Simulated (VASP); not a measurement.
# MgAl2C2 (P-3m1) in VASP: single point with PBEsol

Aim: the single point of MgAl2C2 with PBEsol.

All numbers are computed with VASP 6.6.1; they aren't measurements. Logs are shortened: lines on timing, memory, paths and dates and some standing lists are left out, and cuts for length are marked.

### 1 The cell of the first run

The structure is trigonal, space group P-3m1 (No. 164). The conventional cell has a = 3.375 Å, b = 3.375 Å, c = 5.774 Å, α = 90.00°, β = 90.00°, γ = 120.00°. Within 3.4 Å of Mg (site symmetry -3m) lie 6 C at 2.49 Å and 6 Al at 2.81 Å and 6 Mg at 3.38 Å. Within 2.9 Å of Al (site symmetry 3m) lie 4 C at 2.00 to 2.20 Å and 3 Al at 2.61 Å and 3 Mg at 2.81 Å. Within 2.7 Å of C (site symmetry 3m) lie 4 Al at 2.00 to 2.20 Å and 3 Mg at 2.49 Å.

### 2 Single point, PBEsol

INCAR reads:

```
SYSTEM = MgAl2C2
ALGO     = Normal         ! electronic algorithm
EDIFF    = 1E-6           ! SCF threshold, eV
ENCUT    = 520            ! plane-wave cutoff, eV
GGA      = PS             ! functional
ISIF     = 2              ! what is computed and relaxed
ISMEAR   = 0              ! smearing method
LASPH    = .TRUE.         ! aspherical terms in the spheres
LCHARG   = .FALSE.        ! write CHGCAR
LREAL    = .FALSE.        ! projectors in reciprocal space
LWAVE    = .FALSE.        ! write WAVECAR
NBANDS   = 16             ! bands
NELM     = 80             ! most SCF steps
PREC     = Accurate       ! precision mode
SIGMA    = 0.01           ! smearing width, eV
```

KPOINTS reads:

```
k-points
0
G
  12 12 6
  0 0 0
```

POSCAR reads:

```
MgAl2C2
1.0
    3.3753792283      0.0000000000      0.0000000000
   -1.6876896142      2.9231641592      0.0000000000
    0.0000000000      0.0000000000      5.7739159098
Mg Al C
1 2 2
Direct
    0.0000000000      0.0000000000      0.0000000000
    0.3333333333      0.6666666667      0.3499728163
    0.6666666667      0.3333333333      0.6500271837
    0.3333333333      0.6666666667      0.7306921923
    0.6666666667      0.3333333333      0.2693078077
```

Potentials or basis: VASP PAW PBE potentials, release 64 (Mg, Al, C).

Launch:

```console
$ cat potpaw_PBE.64/Mg/POTCAR potpaw_PBE.64/Al/POTCAR potpaw_PBE.64/C/POTCAR > POTCAR
$ mpirun -np 1 vasp_std > vasp.out
```

OUTCAR:

```text
SYSTEM = MgAl2C2
   EDIFF = 1E-6
   ENCUT = 520
   GGA = PS
   ISIF = 2
   ISMEAR = 0
   LASPH = .TRUE.
   LREAL = .FALSE.
   NELM = 80
   PREC = Accurate

 ion  position               nearest neighbor table
   1  0.000  0.000  0.000-   4 2.49   5 2.49   5 2.49   4 2.49   5 2.49   4 2.49   2 2.81   3 2.81
                             2 2.81   3 2.81   3 2.81   2 2.81
   2  0.333  0.667  0.350-   5 2.00   5 2.00   5 2.00   4 2.20   3 2.61   3 2.61   3 2.61   1 2.81
                             1 2.81   1 2.81
   3  0.667  0.333  0.650-   4 2.00   4 2.00   4 2.00   5 2.20   2 2.61   2 2.61   2 2.61   1 2.81
                             1 2.81   1 2.81
   4  0.333  0.667  0.731-   3 2.00   3 2.00   3 2.00   2 2.20   1 2.49   1 2.49   1 2.49
   5  0.667  0.333  0.269-   2 2.00   2 2.00   2 2.00   3 2.20   1 2.49   1 2.49   1 2.49

  LATTYP: Found a hexagonal cell.
 ALAT       =     3.3753792283
 C/A-ratio  =     1.7105976897

  Lattice vectors:

 A1 = (   3.3753792283,   0.0000000000,   0.0000000000)
 A2 = (  -1.6876896142,   2.9231641592,   0.0000000000)
 A3 = (   0.0000000000,   0.0000000000,   5.7739159098)

Analysis of symmetry for initial positions (statically):
=====================================================================
 Subroutine PRICEL returns:
 Original cell was already a primitive cell.

 Routine SETGRP: Setting up the symmetry group for a
 hexagonal supercell.

 Subroutine GETGRP returns: Found 12 space group operations
 (whereof 12 operations were pure point group operations)
 out of a pool of 24 trial point group operations.

The static configuration has the point symmetry D_3d.

Analysis of symmetry for dynamics (positions and initial velocities):
=====================================================================
 Subroutine PRICEL returns:
 Original cell was already a primitive cell.

 Routine SETGRP: Setting up the symmetry group for a
 hexagonal supercell.

 Subroutine GETGRP returns: Found 12 space group operations
 (whereof 12 operations were pure point group operations)
 out of a pool of 24 trial point group operations.

The dynamic configuration has the point symmetry D_3d.

 Subroutine INISYM returns: Found 12 space group operations
 (whereof 12 operations are pure point group operations),
 and found     1 'primitive' translations

----------------------------------------------------------------------------------------

                                     Primitive cell

  volume of cell :      56.9700

  direct lattice vectors                    reciprocal lattice vectors
     3.375379228  0.000000000  0.000000000     0.296263007  0.171047527  0.000000000
    -1.687689614  2.923164159  0.000000000     0.000000000  0.342095054  0.000000000
     0.000000000  0.000000000  5.773915910     0.000000000  0.000000000  0.173192685

  length of vectors
     3.375379228  3.375379228  5.773915910     0.342095054  0.342095054  0.173192685

  position of ions in fractional coordinates (direct lattice)
     0.000000000  0.000000000  0.000000000
     0.333333333  0.666666667  0.349972816
     0.666666667  0.333333333  0.650027184
     0.333333333  0.666666667  0.730692192
     0.666666667  0.333333333  0.269307808

  ion indices of the primitive-cell ions
   primitive index   ion index
                 1           1
                 2           2
                 3           3
                 4           4
                 5           5

----------------------------------------------------------------------------------------

 KPOINTS: k-points

Automatic generation of k-mesh.
 Grid dimensions read from file:
 generate k-points for:   12   12    6

 Generating k-lattice:

  Cartesian coordinates                     Fractional coordinates (reciprocal lattice)
     0.024688584  0.014253961  0.000000000     0.083333333  0.000000000  0.000000000
     0.000000000  0.028507921  0.000000000     0.000000000  0.083333333  0.000000000
     0.000000000  0.000000000  0.028865448     0.000000000  0.000000000  0.166666667

  Length of vectors
     0.028507921  0.028507921  0.028865448

  Shift w.r.t. Gamma in fractional coordinates (k-lattice)
     0.000000000  0.000000000  0.000000000

 Subroutine IBZKPT returns following result:
 ===========================================

 Found    100 irreducible k-points:

 Following reciprocal coordinates:
            Coordinates               Weight
  0.000000  0.000000  0.000000      1.000000
  0.083333  0.000000  0.000000      6.000000
  0.166667 -0.000000  0.000000      6.000000
  0.250000  0.000000  0.000000      6.000000
  0.333333  0.000000  0.000000      6.000000
  0.416667 -0.000000  0.000000      6.000000
[... 16 lines left out ...]
  0.166667 -0.000000  0.166667      6.000000
  0.000000  0.166667  0.166667      6.000000
 [... further k-points ...]
   k-points           NKPTS =    100   k-points in BZ     NKDIM =    100   number of bands    NBANDS=     16
   number of dos      NEDOS =    301   number of ions     NIONS =      5
   total plane-waves  NPLWV =  37632
   dimension x,y,z NGX =    28 NGY =   28 NGZ =   48
   dimension x,y,z NGXF=    56 NGYF=   56 NGZF=   96
   ions per type =               1   2   2
   NGX,Y,Z   is equivalent  to a cutoff of  13.79, 13.79, 13.82 a.u.
   NGXF,Y,Z  is equivalent  to a cutoff of  27.58, 27.58, 27.64 a.u.
 SYSTEM =  MgAl2C2
   PREC   = accura    normal or accurate (medium, high low for compatibility)
   ISTART =      0    job   : 0-new  1-cont  2-samecut
   ICHARG =      2    charge: 1-file 2-atom 10-const
   ISPIN  =      1    spin polarized calculation?
   LNONCOLLINEAR =      F non collinear calculations
   LSORBIT =      F    spin-orbit coupling
   LASPH  =      T    aspherical Exc in radial PAW
   ENCUT  =  520.0 eV  38.22 Ry    6.18 a.u.   6.28  6.28 10.74*2*pi/ulx,y,z
   NELM   =     80;   NELMIN=  2; NELMDL= -5     # of ELM steps
   EDIFF  = 0.1E-05   stopping-criterion for ELM
   LREAL  =      F    real-space projection
   EDIFFG = 0.1E-04   stopping-criterion for IOM
   NSW    =      0    number of steps for IOM
   IBRION =     -1    ionic relax: 0-MD 1-quasi-New 2-CG
   NFREE  =      0    steps in history (QN), initial steepest desc. (CG)
   ISIF   =      2    stress and relaxation
   ISYM   =      2    0-nonsym 1-usesym 2-fastsym
   POTIM  = 0.5000    time-step for ionic-motion
   TEBEG  =    0.0;   TEEND  =   0.0 temperature during run
   PSTRESS=    0.0 pullay stress
   NELECT =      16.0000    total number of electrons
   NUPDOWN=      -1.0000    fix difference up-down
   EMIN   =  10.00;   EMAX   =-10.00  energy-range for DOS
   EFERMI =   0.00;   METHOD = LEGACY
   ISMEAR =     0;   SIGMA  =   0.01  broadening in eV -4-tet -1-fermi 0-gaus
   EFERMI_NEDOS =   21; number of points for ismear=-14 and -15
   IALGO  =     38    algorithm
   IMIX   =      4    mixing-type and parameters
     AMIX     =   0.40;   BMIX     =  1.00
     AMIX_MAG =   1.60;   BMIX_MAG =  1.00
  volume/ion in A,a.u.               =      11.39        76.89
  Fermi-wavevector in a.u.,A,eV,Ry     =   1.072094  2.025963 15.638331  1.149385
  Thomas-Fermi vector in A             =   2.207854
   LORBIT       =      0    0 simple, 1 ext, 2 COOP (PROOUT), +10 PAW based schemes
   GGA     = PS    functional components
   LHFCALC =     F    Hartree Fock is set to
   AEXX    =    0.0000 exact exchange contribution
   IVDW    =     0    specifies the selected vdW correction
   LEPSILON=     F    determine dielectric tensor
   LRPA    =     F    only Hartree local field effects (RPA)
 non-spin polarized calculation
 Gauss-broadening in eV      SIGMA  =   0.01
  energy-cutoff  :      520.00
  volume of cell :       56.97
 maximum number of plane-waves:      1557
 NGX is ok and might be reduce to    28
   NGX = 13   NGY = 13   NGZ = 21

 number of electron      16.0000000 magnetization

 Free energy of the ion-electron system (eV)
  ---------------------------------------------------
  ext. energy  EPLUGINS =         0.00000000
  ---------------------------------------------------
  free energy    TOTEN  =       -29.61176749 eV

  energy without entropy =      -29.61176749  energy(sigma->0) =      -29.61176749

 E-fermi :   6.8172     XC(G=0): -10.8816

 val. band max:        6.7272369157   @ k =   0.0833   0.0833   0.0000
 cond. band min:       8.4214071557   @ k =   0.5000   0.0000   0.3333
 fundamental gap:      1.6941702400
 Fermi energy:         6.8172158051

 k-point     1 :       0.0000    0.0000    0.0000
  band No.  band energies     occupation
      1      -6.5866      2.00000
      2      -4.0045      2.00000
      3       0.1977      2.00000
      4       5.6202      2.00000
      5       5.6202      2.00000
      6       6.4954      2.00000
[... 8 lines left out ...]
     15      14.6549      0.00000
     16      15.7243      0.00000

 k-point     2 :       0.0833    0.0000    0.0000
  band No.  band energies     occupation
      1      -6.4894      2.00000
      2      -3.9315      2.00000
      3       0.3007      2.00000
      4       4.9835      2.00000
      5       5.4654      2.00000
      6       6.0621      2.00000
[... 8 lines left out ...]
     15      14.8583      0.00000
     16      15.0081      0.00000

 k-point     3 :       0.1667   -0.0000    0.0000
  band No.  band energies     occupation
      1      -6.2016      2.00000
      2      -3.7232      2.00000
      3       0.6065      2.00000
      4       3.7744      2.00000
      5       5.0779      2.00000
      6       5.1130      2.00000
[... 8 lines left out ...]
     15      14.7940      0.00000
     16      15.3098      0.00000
[... 362 lines left out ...]
 k-point    23 :       0.1667   -0.0000    0.1667
  band No.  band energies     occupation
      1      -6.1347      2.00000
      2      -3.9243      2.00000
      3       0.9722      2.00000
      4       3.7889      2.00000
      5       5.0085      2.00000
      6       5.1480      2.00000
[... 8 lines left out ...]
     15      15.2830      0.00000
     16      15.3532      0.00000

 k-point    24 :       0.0000    0.1667    0.1667
  band No.  band energies     occupation
      1      -6.1341      2.00000
      2      -3.9263      2.00000
      3       0.9796      2.00000
      4       3.8155      2.00000
      5       4.8750      2.00000
      6       5.1593      2.00000
[... 8 lines left out ...]
     15      14.8003      0.00000
     16      15.2694      0.00000

 [... further k-points ...]

------------------------ aborting loop because EDIFF is reached ----------------------------------------

  FORCE on cell =-STRESS in cart. coord.  units (eV):
  Direction    XX          YY          ZZ          XY          YZ          ZX
  --------------------------------------------------------------------------------------
  -------------------------------------------------------------------------------------
  Total        0.0155520      0.0155520     -0.0325580     -0.0000000      0.0000000      0.0000000
  in kB        0.4373713      0.4373713     -0.9156354     -0.0000000      0.0000000      0.0000000
  external PRESSURE =      -0.0136309 kB  Pullay stress =       0.0000000 kB

 VOLUME and BASIS-vectors are now :
 -----------------------------------------------------------------------------
  energy-cutoff  :      520.00
  volume of cell :       56.97
      direct lattice vectors                 reciprocal lattice vectors
     3.375379228  0.000000000  0.000000000     0.296263007  0.171047527  0.000000000
    -1.687689614  2.923164159  0.000000000     0.000000000  0.342095054  0.000000000
     0.000000000  0.000000000  5.773915910     0.000000000  0.000000000  0.173192685

 POSITION                                       TOTAL-FORCE (eV/Angst)
 -----------------------------------------------------------------------------------
      0.00000      0.00000      0.00000        -0.000000      0.000000      0.000000
     -0.00000      1.94878      2.02071        -0.000000      0.000000     -0.000685
      1.68769      0.97439      3.75320         0.000000     -0.000000      0.000685
     -0.00000      1.94878      4.21896        -0.000000      0.000000      0.009458
      1.68769      0.97439      1.55496         0.000000      0.000000     -0.009458
 -----------------------------------------------------------------------------------
    total drift:                                0.000000     -0.000000      0.000000

  FREE ENERGIE OF THE ION-ELECTRON SYSTEM (eV)
  ---------------------------------------------------
  free  energy   TOTEN  =       -29.6117674949 eV

  energy  without entropy=      -29.6117674949  energy(sigma->0) =      -29.61176749
```

Run time: 76 s. Hardware: 1 thread of Intel Xeon Platinum 8488C (Sapphire Rapids), shared host; peak memory 0.25 GiB.

What came out:

```
Free energy            : -29.6118 eV
Pressure               : 0.0 GPa
Largest force          : 0.009 eV/Å
Band gap on the k mesh : 1.69 eV (least direct gap 2.90 eV)
```

Forces on the atoms (eV/Å):
```
Mg   0.000  0.000  0.000
Al   0.000  0.000 -0.001
Al   0.000  0.000  0.001
C    0.000  0.000  0.009
C    0.000  0.000 -0.009
```

Levels at points of the mesh, in eV from the valence-band top:
| k point | band 6 | band 7 | band 8 | band 9 | band 10 | band 11 |
| --- | --- | --- | --- | --- | --- | --- |
| (0.00, 0.00, 0.00) | -0.23 | -0.21 | -0.21 | 3.34 | 4.51 | 6.61 |
| (0.50, 0.00, 0.00) | -2.60 | -2.18 | -1.05 | 1.94 | 4.34 | 4.69 |
| (0.00, 0.00, 0.50) | -0.93 | -0.43 | -0.43 | 4.38 | 5.33 | 6.53 |
| (0.50, 0.00, 0.50) | -1.90 | -1.59 | -1.43 | 1.82 | 3.57 | 4.00 |

Caveat: the PAW data sets were made with another functional, which shifts forces and pressure a little.
